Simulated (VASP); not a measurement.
# TaRu (P4mm) in VASP: single point with PBEsol

Aim: the single point of TaRu with PBEsol.

Everything below comes from runs of VASP 6.6.1. Logs are shortened: lines on timing, memory, paths and dates and some standing lists are left out, and cuts for length are marked.

### 1 The cell of the first run

Symmetry: P4mm, No. 99, tetragonal system. Conventional cell: a = 3.053 Å, b = 3.053 Å, c = 3.389 Å, α = 90.00°, β = 90.00°, γ = 90.00°. Ta (site symmetry 4mm) has 8 Ru at 2.71 to 2.78 Å and 6 Ta at 3.05 to 3.39 Å within 3.6 Å. Ru (site symmetry 4mm) has 8 Ta at 2.71 to 2.78 Å and 6 Ru at 3.05 to 3.39 Å within 3.6 Å.

### 2 Single point, PBEsol (all Ta atoms moved +0.062 Å, as atom 1 along Cartesian [0 0 1])

INCAR reads:

```
PREC = Accurate
ENCUT = 520
EDIFF = 1E-6
ISMEAR = 0
SIGMA = 0.15
LREAL = False
LASPH = True
NELM = 60
ALGO = Fast
ISIF = 2
LWAVE = False
LCHARG = False
GGA = PS
NBANDS = 20
```

KPOINTS reads:

```
regular mesh
0
Gamma
  16 16 14
```

POSCAR reads:

```
TaRu
1.0
    3.0530000000      0.0000000000      0.0000000000
    0.0000000000      3.0530000000      0.0000000000
    0.0000000000      0.0000000000      3.3890000000
Ta Ru
1 1
Direct
    0.5000000000      0.5000000000      0.5184420183
    0.0000000000      0.0000000000      0.0000000000
```

Potentials or basis: VASP PAW PBE potentials, release 64 (Ta_pv, Ru_pv).

Command:

```bash
$ cat potpaw_PBE.64/Ta_pv/POTCAR potpaw_PBE.64/Ru_pv/POTCAR > POTCAR
$ mpirun -np 1 vasp_std > vasp.out
```

OUTCAR:

```text
PREC = Accurate
   ENCUT = 520
   EDIFF = 1E-6
   ISMEAR = 0
   LREAL = False
   LASPH = True
   NELM = 60
   ISIF = 2
   GGA = PS

 ion  position               nearest neighbor table
   1  0.500  0.500  0.518-   2 2.71   2 2.71   2 2.71   2 2.71   2 2.78   2 2.78   2 2.78   2 2.78

   2  0.000  0.000  0.000-   1 2.71   1 2.71   1 2.71   1 2.71   1 2.78   1 2.78   1 2.78   1 2.78

  LATTYP: Found a simple tetragonal cell.
 ALAT       =     3.0530000000
 C/A-ratio  =     1.1100556829

  Lattice vectors:

 A1 = (   3.0530000000,   0.0000000000,   0.0000000000)
 A2 = (   0.0000000000,   3.0530000000,   0.0000000000)
 A3 = (   0.0000000000,   0.0000000000,   3.3890000000)

Analysis of symmetry for initial positions (statically):
=====================================================================
 Subroutine PRICEL returns:
 Original cell was already a primitive cell.

 Routine SETGRP: Setting up the symmetry group for a
 simple tetragonal supercell.

 Subroutine GETGRP returns: Found  8 space group operations
 (whereof  8 operations were pure point group operations)
 out of a pool of 16 trial point group operations.

The static configuration has the point symmetry C_4v.

Analysis of symmetry for dynamics (positions and initial velocities):
=====================================================================
 Subroutine PRICEL returns:
 Original cell was already a primitive cell.

 Routine SETGRP: Setting up the symmetry group for a
 simple tetragonal supercell.

 Subroutine GETGRP returns: Found  8 space group operations
 (whereof  8 operations were pure point group operations)
 out of a pool of 16 trial point group operations.

The dynamic configuration has the point symmetry C_4v.

 Subroutine INISYM returns: Found  8 space group operations
 (whereof  8 operations are pure point group operations),
 and found     1 'primitive' translations

----------------------------------------------------------------------------------------

                                     Primitive cell

  volume of cell :      31.5882

  direct lattice vectors                    reciprocal lattice vectors
     3.053000000  0.000000000  0.000000000     0.327546675  0.000000000  0.000000000
     0.000000000  3.053000000  0.000000000     0.000000000  0.327546675  0.000000000
     0.000000000  0.000000000  3.389000000     0.000000000  0.000000000  0.295072293

  length of vectors
     3.053000000  3.053000000  3.389000000     0.327546675  0.327546675  0.295072293

  position of ions in fractional coordinates (direct lattice)
     0.500000000  0.500000000  0.518442018
     0.000000000  0.000000000  0.000000000

  ion indices of the primitive-cell ions
   primitive index   ion index
                 1           1
                 2           2

----------------------------------------------------------------------------------------

 KPOINTS: regular mesh

Automatic generation of k-mesh.
 Grid dimensions read from file:
 generate k-points for:   16   16   14

 Generating k-lattice:

  Cartesian coordinates                     Fractional coordinates (reciprocal lattice)
     0.020471667  0.000000000  0.000000000     0.062500000  0.000000000  0.000000000
     0.000000000  0.020471667  0.000000000     0.000000000  0.062500000  0.000000000
     0.000000000  0.000000000  0.021076592     0.000000000  0.000000000  0.071428571

  Length of vectors
     0.020471667  0.020471667  0.021076592

  Shift w.r.t. Gamma in fractional coordinates (k-lattice)
     0.000000000  0.000000000  0.000000000

 Subroutine IBZKPT returns following result:
 ===========================================

 Found    360 irreducible k-points:

 Following reciprocal coordinates:
            Coordinates               Weight
  0.000000  0.000000  0.000000      1.000000
  0.062500  0.000000  0.000000      4.000000
  0.125000  0.000000  0.000000      4.000000
  0.187500  0.000000  0.000000      4.000000
  0.250000  0.000000  0.000000      4.000000
  0.312500  0.000000  0.000000      4.000000
[... 16 lines left out ...]
  0.437500  0.125000  0.000000      8.000000
  0.500000  0.125000  0.000000      4.000000
 [... further k-points ...]
   k-points           NKPTS =    360   k-points in BZ     NKDIM =    360   number of bands    NBANDS=     20
   number of dos      NEDOS =    301   number of ions     NIONS =      2
   total plane-waves  NPLWV =  16128
   dimension x,y,z NGX =    24 NGY =   24 NGZ =   28
   dimension x,y,z NGXF=    48 NGYF=   48 NGZF=   56
   ions per type =               1   1
   NGX,Y,Z   is equivalent  to a cutoff of  13.07, 13.07, 13.74 a.u.
   NGXF,Y,Z  is equivalent  to a cutoff of  26.14, 26.14, 27.47 a.u.
 SYSTEM =  unknown system
   PREC   = accura    normal or accurate (medium, high low for compatibility)
   ISTART =      0    job   : 0-new  1-cont  2-samecut
   ICHARG =      2    charge: 1-file 2-atom 10-const
   ISPIN  =      1    spin polarized calculation?
   LNONCOLLINEAR =      F non collinear calculations
   LSORBIT =      F    spin-orbit coupling
   LASPH  =      T    aspherical Exc in radial PAW
   ENCUT  =  520.0 eV  38.22 Ry    6.18 a.u.   5.68  5.68  6.30*2*pi/ulx,y,z
   NELM   =     60;   NELMIN=  2; NELMDL= -5     # of ELM steps
   EDIFF  = 0.1E-05   stopping-criterion for ELM
   LREAL  =      F    real-space projection
   EDIFFG = 0.1E-04   stopping-criterion for IOM
   NSW    =      0    number of steps for IOM
   IBRION =     -1    ionic relax: 0-MD 1-quasi-New 2-CG
   NFREE  =      0    steps in history (QN), initial steepest desc. (CG)
   ISIF   =      2    stress and relaxation
   ISYM   =      2    0-nonsym 1-usesym 2-fastsym
   POTIM  = 0.5000    time-step for ionic-motion
   TEBEG  =    0.0;   TEEND  =   0.0 temperature during run
   PSTRESS=    0.0 pullay stress
   NELECT =      25.0000    total number of electrons
   NUPDOWN=      -1.0000    fix difference up-down
   EMIN   =  10.00;   EMAX   =-10.00  energy-range for DOS
   EFERMI =   0.00;   METHOD = LEGACY
   ISMEAR =     0;   SIGMA  =   0.15  broadening in eV -4-tet -1-fermi 0-gaus
   EFERMI_NEDOS =   21; number of points for ismear=-14 and -15
   IALGO  =     68    algorithm
   IMIX   =      4    mixing-type and parameters
     AMIX     =   0.40;   BMIX     =  1.00
     AMIX_MAG =   1.60;   BMIX_MAG =  1.00
  volume/ion in A,a.u.               =      15.79       106.58
  Fermi-wavevector in a.u.,A,eV,Ry     =   1.514304  2.861620 31.199751  2.293117
  Thomas-Fermi vector in A             =   2.623980
   LORBIT       =      0    0 simple, 1 ext, 2 COOP (PROOUT), +10 PAW based schemes
   GGA     = PS    functional components
   LHFCALC =     F    Hartree Fock is set to
   AEXX    =    0.0000 exact exchange contribution
   IVDW    =     0    specifies the selected vdW correction
   LEPSILON=     F    determine dielectric tensor
   LRPA    =     F    only Hartree local field effects (RPA)
 non-spin polarized calculation
 RMM-DIIS sequential band-by-band and
 Gauss-broadening in eV      SIGMA  =   0.15
  energy-cutoff  :      520.00
  volume of cell :       31.59
 maximum number of plane-waves:       870
 NGX is ok and might be reduce to    24
   NGX = 11   NGY = 11   NGZ = 13

 number of electron      25.0000007 magnetization

 Free energy of the ion-electron system (eV)
  ---------------------------------------------------
  ext. energy  EPLUGINS =         0.00000000
  ---------------------------------------------------
  free energy    TOTEN  =       -23.29054381 eV

  energy without entropy =      -23.26926637  energy(sigma->0) =      -23.27990509

 E-fermi :   9.2085     XC(G=0): -13.4008

 val. band max:        9.2079273875   @ k =   0.0625   0.0000   0.4286
 cond. band min:       9.2106373132   @ k =   0.0625   0.0625   0.4286
 fundamental gap:      0.0027099257
 Fermi energy:         9.2085373015

 k-point     1 :       0.0000    0.0000    0.0000
  band No.  band energies     occupation
      1     -33.7084      2.00000
      2     -33.6746      2.00000
      3     -33.6746      2.00000
      4     -25.6042      2.00000
      5     -25.4674      2.00000
      6     -25.4674      2.00000
[... 12 lines left out ...]
     19      18.5467      0.00000
     20      18.5467      0.00000

 k-point     2 :       0.0625    0.0000    0.0000
  band No.  band energies     occupation
      1     -33.7072      2.00000
      2     -33.6804      2.00000
      3     -33.6737      2.00000
      4     -25.6041      2.00000
      5     -25.4860      2.00000
      6     -25.4667      2.00000
[... 12 lines left out ...]
     19      18.2094      0.00000
     20      18.9195      0.00000

 k-point     3 :       0.1250    0.0000    0.0000
  band No.  band energies     occupation
      1     -33.7041      2.00000
      2     -33.6971      2.00000
      3     -33.6713      2.00000
      4     -25.6036      2.00000
      5     -25.5388      2.00000
      6     -25.4649      2.00000
[... 12 lines left out ...]
     19      17.6089      0.00000
     20      19.8584      0.00000

 k-point     4 :       0.1875    0.0000    0.0000
  band No.  band energies     occupation
      1     -33.7219      2.00000
      2     -33.6993      2.00000
      3     -33.6677      2.00000
      4     -25.6171      2.00000
      5     -25.6029      2.00000
      6     -25.4621      2.00000
[... 12 lines left out ...]
     19      18.9701      0.00000
     20      21.1054      0.00000

 k-point     5 :       0.2500    0.0000    0.0000
  band No.  band energies     occupation
      1     -33.7510      2.00000
      2     -33.6936      2.00000
      3     -33.6635      2.00000
      4     -25.7080      2.00000
      5     -25.6021      2.00000
      6     -25.4589      2.00000
[... 12 lines left out ...]
     19      19.7249      0.00000
     20      20.4009      0.00000

 k-point     6 :       0.3125    0.0000    0.0000
  band No.  band energies     occupation
      1     -33.7800      2.00000
      2     -33.6880      2.00000
      3     -33.6592      2.00000
      4     -25.7977      2.00000
      5     -25.6014      2.00000
      6     -25.4556      2.00000
[... 12 lines left out ...]
     19      19.6874      0.00000
     20      21.8457      0.00000

 k-point     7 :       0.3750    0.0000    0.0000
  band No.  band energies     occupation
      1     -33.8045      2.00000
      2     -33.6832      2.00000
      3     -33.6556      2.00000
      4     -25.8727      2.00000
      5     -25.6007      2.00000
      6     -25.4529      2.00000
[... 12 lines left out ...]
     19      19.6875      0.00000
     20      23.2109      0.00000
[... 277 lines left out ...]
 k-point    20 :       0.2500    0.1250    0.0000
  band No.  band energies     occupation
      1     -33.7499      2.00000
      2     -33.6904      2.00000
      3     -33.6874      2.00000
      4     -25.7005      2.00000
      5     -25.5983      2.00000
      6     -25.5228      2.00000
[... 12 lines left out ...]
     19      20.6657      0.00000
     20      20.8926      0.00000

 k-point    21 :       0.3125    0.1250    0.0000
  band No.  band energies     occupation
      1     -33.7795      2.00000
      2     -33.6855      2.00000
      3     -33.6835      2.00000
      4     -25.7872      2.00000
      5     -25.5962      2.00000
      6     -25.5176      2.00000
[... 12 lines left out ...]
     19      21.8454      0.00000
     20      21.9377      0.00000

 k-point    22 :       0.3750    0.1250    0.0000
  band No.  band energies     occupation
      1     -33.8045      2.00000
      2     -33.6820      2.00000
      3     -33.6796      2.00000
      4     -25.8600      2.00000
      5     -25.5945      2.00000
      6     -25.5132      2.00000
[... 12 lines left out ...]
     19      19.6868      0.00000
     20      22.5024      0.00000

 k-point    23 :       0.4375    0.1250    0.0000
  band No.  band energies     occupation
      1     -33.8211      2.00000
      2     -33.6799      2.00000
      3     -33.6767      2.00000
      4     -25.9081      2.00000
      5     -25.5934      2.00000
      6     -25.5102      2.00000
[... 12 lines left out ...]
     19      19.6865      0.00000
     20      22.7088      0.00000

 k-point    24 :       0.5000    0.1250    0.0000
  band No.  band energies     occupation
      1     -33.8270      2.00000
      2     -33.6792      2.00000
      3     -33.6757      2.00000
      4     -25.9249      2.00000
      5     -25.5930      2.00000
      6     -25.5092      2.00000
[... 12 lines left out ...]
     19      19.6867      0.00000
     20      22.8023      0.00000

 [... further k-points ...]

------------------------ aborting loop because EDIFF is reached ----------------------------------------

  FORCE on cell =-STRESS in cart. coord.  units (eV):
  Direction    XX          YY          ZZ          XY          YZ          ZX
  --------------------------------------------------------------------------------------
  -------------------------------------------------------------------------------------
  Total       -1.0516149     -1.0516149     -0.7076550      0.0000000      0.0000000      0.0000000
  in kB      -53.3386620    -53.3386620    -35.8927725      0.0000000      0.0000000      0.0000000
  external PRESSURE =     -47.5233655 kB  Pullay stress =       0.0000000 kB

 VOLUME and BASIS-vectors are now :
 -----------------------------------------------------------------------------
  energy-cutoff  :      520.00
  volume of cell :       31.59
      direct lattice vectors                 reciprocal lattice vectors
     3.053000000  0.000000000  0.000000000     0.327546675  0.000000000  0.000000000
     0.000000000  3.053000000  0.000000000     0.000000000  0.327546675  0.000000000
     0.000000000  0.000000000  3.389000000     0.000000000  0.000000000  0.295072293

 POSITION                                       TOTAL-FORCE (eV/Angst)
 -----------------------------------------------------------------------------------
      1.52650      1.52650      1.75700        -0.000000      0.000000     -0.298263
      0.00000      0.00000      0.00000         0.000000      0.000000      0.298263
 -----------------------------------------------------------------------------------
    total drift:                                0.000000      0.000000      0.000038

  FREE ENERGIE OF THE ION-ELECTRON SYSTEM (eV)
  ---------------------------------------------------
  free  energy   TOTEN  =       -23.2905438057 eV

  energy  without entropy=      -23.2692663663  energy(sigma->0) =      -23.27990509
```

It took 90 s on 1 thread of Intel Xeon Platinum 8488C (Sapphire Rapids), shared host; peak memory 0.33 GiB.

What came out:

```
Free energy            : -23.2905 eV
Pressure               : -4.8 GPa
Largest force          : 0.298 eV/Å
Band gap on the k mesh : zero (an odd number of electrons rules out a gap without spin polarisation)
```

Forces on the atoms (eV/Å):
```
Ta   0.000  0.000 -0.298
Ru   0.000  0.000  0.298
```

Stress tensor (GPa, compression positive):
```
-5.33  0.00  0.00
 0.00 -5.33  0.00
 0.00  0.00 -3.59
```

Levels at points of the mesh, in eV from the Fermi level:
```csv
k point,band 8,band 9,band 10,band 11,band 12,band 13,band 14,band 15,band 16,band 17
"(0.00, 0.00, 0.00)",-5.86,-5.67,-2.36,-2.36,-1.53,0.45,1.73,4.34,4.42,4.42
"(0.50, 0.00, 0.00)",-4.36,-3.61,-2.74,-2.02,-1.91,-1.26,-0.63,0.52,1.64,2.46
"(0.50, 0.50, 0.00)",-5.87,-4.54,-4.54,0.24,1.11,1.34,1.34,2.94,4.61,4.61
"(0.00, 0.00, 0.50)",-4.85,-3.97,-2.47,-1.82,-1.82,-0.87,0.01,0.80,0.80,3.07
"(0.50, 0.00, 0.50)",-5.77,-3.49,-3.46,-0.84,0.43,0.49,0.73,1.13,4.24,4.33
"(0.50, 0.50, 0.50)",-3.42,-3.42,-3.22,-2.57,-2.57,-0.35,0.28,3.75,5.15,7.56
```

Caveat: the cell differs from its parent crystal (all Ta atoms moved +0.062 Å, as atom 1 along Cartesian [0 0 1]); the cell stands under tension; the PAW data sets were made with another functional, which shifts forces and pressure a little; spin-orbit coupling is left out, which moves the levels of the heavy elements.
